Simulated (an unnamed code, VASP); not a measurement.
# AlN in two plane-wave programs

One calculation is typed for both programs; each brings its own data sets. How far apart do they land? The structure shown comes from an earlier run, which isn't shown and may have moved the atoms alone.

Calculated with the unnamed code; plane waves, with VASP 6.6.1 beside it; LDA.

## (1) The structure

Symmetry: P6_3mc, No. 186, hexagonal system. The conventional cell has a = 3.130 Å, b = 3.130 Å, c = 5.025 Å, α = 90.00°, β = 90.00°, γ = 120.00°. Nearest to Al lie 4 N at 1.90 to 1.92 Å. N has 4 Al at 1.90 to 1.92 Å nearest. Farther neighbours and most contacts between anions are not listed.

## (2) the unnamed code: elastic constants, LDA

Unnamed-code runs on norm-conserving files, of PseudoDojo where its log says so.

Elastic constants are differences of stresses under small strains, so they test the stress and the mesh.

The input, input.yaml:

```yaml
crystal:
  lattice:
    - [3.1301856442, 0.0, 0.0]
    - [-1.5650928221, 2.7108202864, 0.0]
    - [0.0, 0.0, 5.0249849334]
  atoms:
    - { symbol: Al, position: [0.3333333333, 0.6666666667, -0.0005722245] }
    - { symbol: Al, position: [0.6666666667, 0.3333333333, 0.4994277755] }
    - { symbol: "N", position: [0.3333333333, 0.6666666667, 0.3805722245] }
    - { symbol: "N", position: [0.6666666667, 0.3333333333, 0.8805722245] }
kpoints:
  mp_grid: { grid: [9, 9, 4] }
hamiltonian:
  xc: lda
  pseudopotentials: { kind: nc, accuracy: standard }
scf:
  occupations: { method: fixed }
output:
  forces: true
  stress: true
  eigenvalues: true
basis:
  ecutwfc: 1387.781
elastic:
  mode: relaxed_ion
```

Started as:

```
> dft run input.yaml --threads 4 --pin off --max-ram 16384MiB --backend cpu --events-out ev --progress --plain --runs-dir out
```

The log of the run:

```text
Engine: dft, aarch64-unknown-linux-gnu
Pseudopotentials: kind: nc
Pseudopotential: Al, nc, valence charge 3, recommended cutoff 598.650497 eV (normal), Al.nc.paw (PseudoDojo's, or run here from an input of PseudoDojo's; its table is named by hamiltonian.pseudopotentials.accuracy)
Pseudopotential: N, nc, valence charge 5, recommended cutoff 1142.878222 eV (normal), N.nc.paw (PseudoDojo's, or run here from an input of PseudoDojo's; its table is named by hamiltonian.pseudopotentials.accuracy)
Functional definition: SPW92
  exchange = slater_x
  correlation = pw_c
Crystal: 4 atoms, lattice volume = 42.639 Å³
Basis set: ecut = 1387.781 eV, 5047 PW (Γ)
Bands: 12, of which v1, the nominal top of the filled ones, is band 8 counted from 1 (7 counted from 0)
Symmetry: 12 space group operations
Space group: P63mc (ITA 186), of the structure as read, at distance tolerance 3.5e-5 Å
k-points: 36 of 324 (time reversal used)
Non-local potential: Al, projectors of the file, l = 0: 2, l = 1: 2, l = 2: 2
Non-local potential: N, projectors of the file, l = 0: 2, l = 1: 2
Initial density: superposition of atomic densities (chi_scale 0.1, normalization cell, long waves kept (reshape's long-wave potential 0.00 eV rms))
Initial wavefunctions: pseudopotential atomic-orbital guess
Functional: x = slater, c = lda
SCF iter   1: F=—  HF=-701.929011 eV  |F-HF|=—  |Δ(HF+E_count)|=         —  Δρ=1.40e-1  dr2=9.96e0  ethr=3.10e-3  ⟨swp⟩=5.0  Hψ=2476  notcnv=0  defer=70
preconditioner: auto → none  [insulator: Δε(μ)=5.467 eV  Ē_g=14.067 eV  n_scr=2 (ndim 8)  ℏωp=22.7 eV  f_vac=0.000  ε∞_Penn≈3.6]
SCF iter   2: F=—  HF=-699.387074 eV  |F-HF|=—  |Δ(HF+E_count)|=    2.54e0  Δρ=7.65e-2  dr2=1.54e0  ethr=3.10e-3  ⟨swp⟩=4.8  Hψ=1549  notcnv=0  defer=70
SCF iter   3: F=—  HF=-698.953242 eV  |F-HF|=—  |Δ(HF+E_count)|=   4.34e-1  Δρ=2.10e-2  dr2=9.77e-2  ethr=3.10e-3  ⟨swp⟩=2.3  Hψ=1027  notcnv=0  defer=70
SCF iter   4: F=—  HF=-698.929728 eV  |F-HF|=—  |Δ(HF+E_count)|=   2.35e-2  Δρ=1.34e-3  dr2=2.42e-4  ethr=6.11e-4  ⟨swp⟩=2.0  Hψ=524  notcnv=0  defer=72
SCF iter   5: F=—  HF=-698.929596 eV  |F-HF|=—  |Δ(HF+E_count)|=   1.32e-4  Δρ=1.67e-4  dr2=5.78e-6  ethr=1.52e-6  ⟨swp⟩=2.0  Hψ=727  notcnv=0  defer=72
SCF iter   6: F=—  HF=-698.929595 eV  |F-HF|=—  |Δ(HF+E_count)|=   8.00e-7  Δρ=1.53e-5  dr2=4.40e-8  ethr=3.61e-8  ⟨swp⟩=2.3  Hψ=649  notcnv=0  defer=39
SCF iter   7: F=—  HF=-698.929625 eV  |F-HF|=—  |Δ(HF+E_count)|=   2.91e-5  Δρ=1.89e-6  dr2=1.00e-9  ethr=2.75e-10  ⟨swp⟩=2.2  Hψ=714  notcnv=0  defer=6
SCF iter   8: F=—  HF=-698.929625 eV  |F-HF|=—  |Δ(HF+E_count)|=  3.60e-10  Δρ=2.64e-7  dr2=9.86e-12  ethr=6.27e-12  ⟨swp⟩=2.1  Hψ=705  notcnv=0  defer=6
SCF iter   9: F=—  HF=-698.929625 eV  |F-HF|=—  |Δ(HF+E_count)|=  1.14e-12  Δρ=4.14e-8  dr2=2.34e-13  ethr=6.16e-14 (applied; sched 1.00e-12)  ⟨swp⟩=2.6  Hψ=692  notcnv=0  defer=6
SCF iter  10: F=-698.929625 eV  HF=-698.929625 eV  |F-HF|=4.55e-13  |Δ(HF+E_count)|=  3.41e-13  Δρ=1.92e-9  dr2=1.09e-15  ethr=1.00e-12  ⟨swp⟩=6.8  Hψ=2608  notcnv=0
SCF 1 converged in 10 iterations: F = -698.929625 eV  dr2 = 1.09e-15
Crystal: 4 atoms, lattice volume = 42.468 Å³
Basis set: ecut = 1387.781 eV, 5007 PW (Γ)
Symmetry: 4 space group operations
k-points: 75 of 324 (time reversal used)
Initial density: handed on by an earlier stage of this run
Initial wavefunctions: pseudopotential atomic-orbital guess (no wavefunctions were taken with the density)
iter 1 solved again at ethr=2.45e-5 eV; its pass at ethr=3.10e-3 eV (dr2=3.92e-3 eV) is discarded
SCF iter   1: F=—  HF=-698.940229 eV  |F-HF|=—  |Δ(HF+E_count)|=         —  Δρ=3.60e-3  dr2=4.01e-3  ethr=2.45e-5  ⟨swp⟩=1.5  Hψ=6943  notcnv=0  defer=148
preconditioner: auto → none  [insulator: Δε(μ)=4.084 eV  Ē_g=12.842 eV  n_scr=4 (ndim 8)  ℏωp=22.8 eV  f_vac=0.000  ε∞_Penn≈4.2]
SCF iter   2: F=—  HF=-698.938937 eV  |F-HF|=—  |Δ(HF+E_count)|=   1.29e-3  Δρ=1.24e-3  dr2=5.83e-4  ethr=2.45e-5  ⟨swp⟩=2.0  Hψ=1559  notcnv=0  defer=150
SCF iter   3: F=—  HF=-698.938755 eV  |F-HF|=—  |Δ(HF+E_count)|=   1.81e-4  Δρ=5.23e-4  dr2=6.40e-5  ethr=3.64e-6  ⟨swp⟩=2.0  Hψ=1482  notcnv=0  defer=142
SCF iter   4: F=—  HF=-698.938728 eV  |F-HF|=—  |Δ(HF+E_count)|=   2.69e-5  Δρ=1.33e-4  dr2=4.01e-6  ethr=4.00e-7  ⟨swp⟩=2.2  Hψ=1500  notcnv=0  defer=1
SCF iter   5: F=—  HF=-698.938725 eV  |F-HF|=—  |Δ(HF+E_count)|=   3.61e-6  Δρ=1.91e-5  dr2=6.76e-8  ethr=2.50e-8  ⟨swp⟩=2.0  Hψ=1500  notcnv=0  defer=1
SCF iter   6: F=—  HF=-698.938754 eV  |F-HF|=—  |Δ(HF+E_count)|=   2.95e-5  Δρ=1.67e-6  dr2=3.83e-10  ethr=4.23e-10  ⟨swp⟩=2.0  Hψ=1501  notcnv=0
SCF iter   7: F=—  HF=-698.938754 eV  |F-HF|=—  |Δ(HF+E_count)|=  1.25e-10  Δρ=1.19e-7  dr2=1.24e-12  ethr=2.40e-12  ⟨swp⟩=2.1  Hψ=1505  notcnv=0
SCF iter   8: F=-698.938754 eV  HF=-698.938754 eV  |F-HF|=1.14e-13  |Δ(HF+E_count)|=  2.27e-13  Δρ=8.55e-9  dr2=2.17e-14  ethr=1.00e-12  ⟨swp⟩=5.0  Hψ=3599  notcnv=0
[...]
SCF iter   2: F=—  HF=-698.929363 eV  |F-HF|=—  |Δ(HF+E_count)|=   2.79e-6  Δρ=4.04e-5  dr2=5.41e-7  ethr=4.99e-8  ⟨swp⟩=2.4  Hψ=1857  notcnv=0
SCF iter   3: F=—  HF=-698.929392 eV  |F-HF|=—  |Δ(HF+E_count)|=   2.82e-5  Δρ=8.99e-6  dr2=1.35e-8  ethr=3.38e-9  ⟨swp⟩=2.7  Hψ=1831  notcnv=0
[...]
relax step   4: F+E_penalty+E_count = -698.92939156 eV  Δ(F+E_penalty+E_count) = -6.486e-10 eV  max|allowed force component| = 1.167e-5 eV/Å  Δτ_max = 0.0000 Å  (5 SCF iters, accepted)
iter 1 solved again at ethr=1.00e-12 eV; its pass at ethr=3.10e-3 eV (dr2=3.94e-12 eV) is discarded
SCF iter   1: F=—  HF=-698.929392 eV  |F-HF|=—  |Δ(HF+E_count)|=         —  Δρ=2.63e-8  dr2=8.67e-14  ethr=1.00e-12  ⟨swp⟩=2.2  Hψ=6848  notcnv=0  defer=1
SCF iter   2: F=-698.929392 eV  HF=-698.929392 eV  |F-HF|=3.41e-13  |Δ(HF+E_count)|=  1.14e-13  Δρ=1.27e-8  dr2=2.09e-14  ethr=1.00e-12  ⟨swp⟩=4.9  Hψ=4086  notcnv=0
SCF 51 converged in 2 iterations: F = -698.929392 eV  dr2 = 2.09e-14
SCF converged after 10 iterations
Free energy (F): -698.929625 eV
Harris-Foulkes:  -698.929625 eV  (|F-HF|=4.55e-13)
Internal energy: -698.929625 eV  (E = F + TS)
E sigma→0 (E₀):  -698.929625 eV
Fermi energy:    6.595068 eV
--- Per-component energies (eV) ---
  E_band       = 23.110050
  E_kinetic    = 443.901629
  E_local      = -439.711845  (includes V_loc(G=0)·N_el)
  E_nonlocal   = -38.815822
  E_hartree    = 153.858523
  E_xc         = -230.373889
  E_vxc        = -249.980959  (∫ρ·V_xc dr)
  E_ewald      = -587.788220
  E_smearing   = -0.000000  (= −TS)
  E_closure    = -0.000000  (closes the sum)
  Σ components = -698.929625   (vs F -698.929625, Δ=0.00e0)
--- Forces (eV/Å), atoms counted from 1 ---
  atom   1  Al    -0.00000000    -0.00000000     0.00002580
  atom   2  Al     0.00000000     0.00000000     0.00002580
  atom   3  N     -0.00000000     0.00000000    -0.00002579
  atom   4  N      0.00000000    -0.00000000    -0.00002579
  max |Σ_I F_I| component: 1.30e-8 eV/Å
--- Stress (GPa, compression-positive) ---
       -9.404289       0.000000       0.000000
        0.000000      -9.404289      -0.000000
        0.000000       0.000000      -9.404416
  P = ⅓ Tr σ = -9.4043 GPa (-94.043 kbar)
--- Band table (eV; the first three rows and the last of 36) ---
  k-point 0: bands = [... 4 lower, 5.7646, 6.4088, 6.4088, 6.5951, 10.6668, 13.0150, 16.8964, 17.4691]
  k-point 1: bands = [... 4 lower, 5.8543, 5.8543, 6.3098, 6.3098, 11.6081, 13.1400, 16.5642, 17.4479]
  k-point 2: bands = [... 4 lower, 6.0773, 6.0773, 6.0773, 6.0773, 12.8649, 12.8649, 16.5860, 16.5860]
  k-point 35: bands = [... 4 lower, 2.7839, 2.7839, 5.7990, 5.7990, 13.8399, 13.8399, 14.2051, 14.2051]
--- Elastic constants: 3 strain directions × 4 members + reference (group order 12) ---
  dense FFT box of the reference and of every strained cell: 40×40×64
  strains applied: 11, 33, 23; error gains: componentwise 1.00 (the most a stress slope's error grows in a printed constant), spectral 1.41 (1 for all six strains in a standard setting)
  C = ∂σ_k/∂η_j (tension-positive GPa; Voigt order 11 22 33 23 13 12):
       357.886    102.680     74.188      0.000      0.000      0.000
       102.680    357.886     74.188      0.000      0.000      0.000
        74.181     74.181    341.911      0.000      0.000      0.000
        -0.000     -0.000      0.000    114.485     -0.000      0.000
        -0.000      0.000      0.000      0.000    114.485      0.000
        -0.000      0.000     -0.000      0.000      0.000    127.603
  reference stress σ⁰ (GPa):      9.404      9.404      9.404      0.000     -0.000     -0.000
  C* (energy form; C + prestress term) asymmetry max|C*_kj − C*_jk| = 6.242e-3 GPa — a small one proves nothing (zero by symmetry where the batch's group is 432, −43m or m−3m); a large one is finite-difference/SCF noise where every solve meets its electron count
  moduli (Voigt/Reuss/Hill, GPa): K = 173.31/172.79/173.05   G = 125.09/124.25/124.67   E = 301.58   ν = 0.210
  mechanically stable: yes (min eigenvalue of sym C = 114.48 GPa)
  strain η (Voigt 11):  stress-route row diagonal C_11 = 357.89 GPa, energy-path curvature d²(F+E_count+ΔE)/dδ²/Ω₀ = 357.90 GPa
    cells at ±δ against ±2δ: C11 357.89 and 357.92 GPa, apart by 0.01 % of the column's largest entry
         δ    σ_11 (GPa)             F (eV)   n_scf  n_hpsi   n_pw
    -4.000e-3       7.9583        -698.9388685       2    9303   5018   relax 5 steps, max|allowed force component| 1.58e-5 eV/Å
    -2.000e-3       8.6850        -698.9344383       2    9370   5031   relax 3 steps, max|allowed force component| 1.85e-5 eV/Å
     2.000e-3      10.1166        -698.9244300       2    9139   5052   relax 3 steps, max|allowed force component| 6.10e-6 eV/Å
     4.000e-3      10.8217        -698.9188572       2    9233   5064   relax 3 steps, max|allowed force component| 1.30e-5 eV/Å
  strain η (Voigt 33):  stress-route row diagonal C_33 = 341.91 GPa, energy-path curvature d²(F+E_count+ΔE)/dδ²/Ω₀ = 341.91 GPa
    cells at ±δ against ±2δ: C33 341.89 and 341.84 GPa, apart by 0.02 % of the column's largest entry
         δ    σ_33 (GPa)             F (eV)   n_scf  n_hpsi   n_pw
    -4.000e-3       8.0354        -698.9389067       2    4465   5047   relax 4 steps, max|allowed force component| 2.38e-5 eV/Å
    -2.000e-3       8.7201        -698.9344491       2    4461   5047   relax 2 steps, max|allowed force component| 2.50e-5 eV/Å
     2.000e-3      10.0876        -698.9244383       2    4499   5056   relax 3 steps, max|allowed force component| 1.87e-6 eV/Å
     4.000e-3      10.7701        -698.9188880       2    4410   5071   relax 3 steps, max|allowed force component| 5.46e-6 eV/Å
  strain η (Voigt 23):  stress-route row diagonal C_44 = 114.48 GPa, energy-path curvature d²(F+E_count+ΔE)/dδ²/Ω₀ = 109.79 GPa
    cells at ±δ against ±2δ: C44 114.49 and 114.49 GPa, apart by 0.00 % of the column's largest entry
         δ    σ_23 (GPa)             F (eV)   n_scf  n_hpsi   n_pw
    -4.000e-3      -0.4579        -698.9293916       2   11718   5038   relax 3 steps, max|allowed force component| 4.09e-5 eV/Å
    -2.000e-3      -0.2290        -698.9295666       2   11842   5047   relax 2 steps, max|allowed force component| 2.35e-5 eV/Å
     2.000e-3       0.2290        -698.9295666       2   12060   5047   relax 3 steps, max|allowed force component| 1.66e-5 eV/Å
     4.000e-3       0.4579        -698.9293916       2   11768   5038   relax 4 steps, max|allowed force component| 1.17e-5 eV/Å
```

It took 2.5 min on 4 threads of Arm Neoverse V1, shared host; peak memory 0.54 GiB.

Reading the cycles: dr2 is the Hartree energy of the density residual (eV), the measure of convergence; HF is the Harris–Foulkes estimate of the energy, which meets the free energy F at convergence.

[end of part 1 of 2]

[Lines on the potential files, build, host, timing and source positions are cut from VASP's logs without a mark.]

[Logs are printed without paths, hosts, clocks, repeated set-up lines and the standing remarks that a program may print on its own settings, such as how far it seeks lower states.]

[Hosts, paths, dates, database ids (printed as entryN), source tags and the programs' standing remarks are cut or masked in the printed files.]

[VASP runs that did not converge can be left out without a line of their own.]
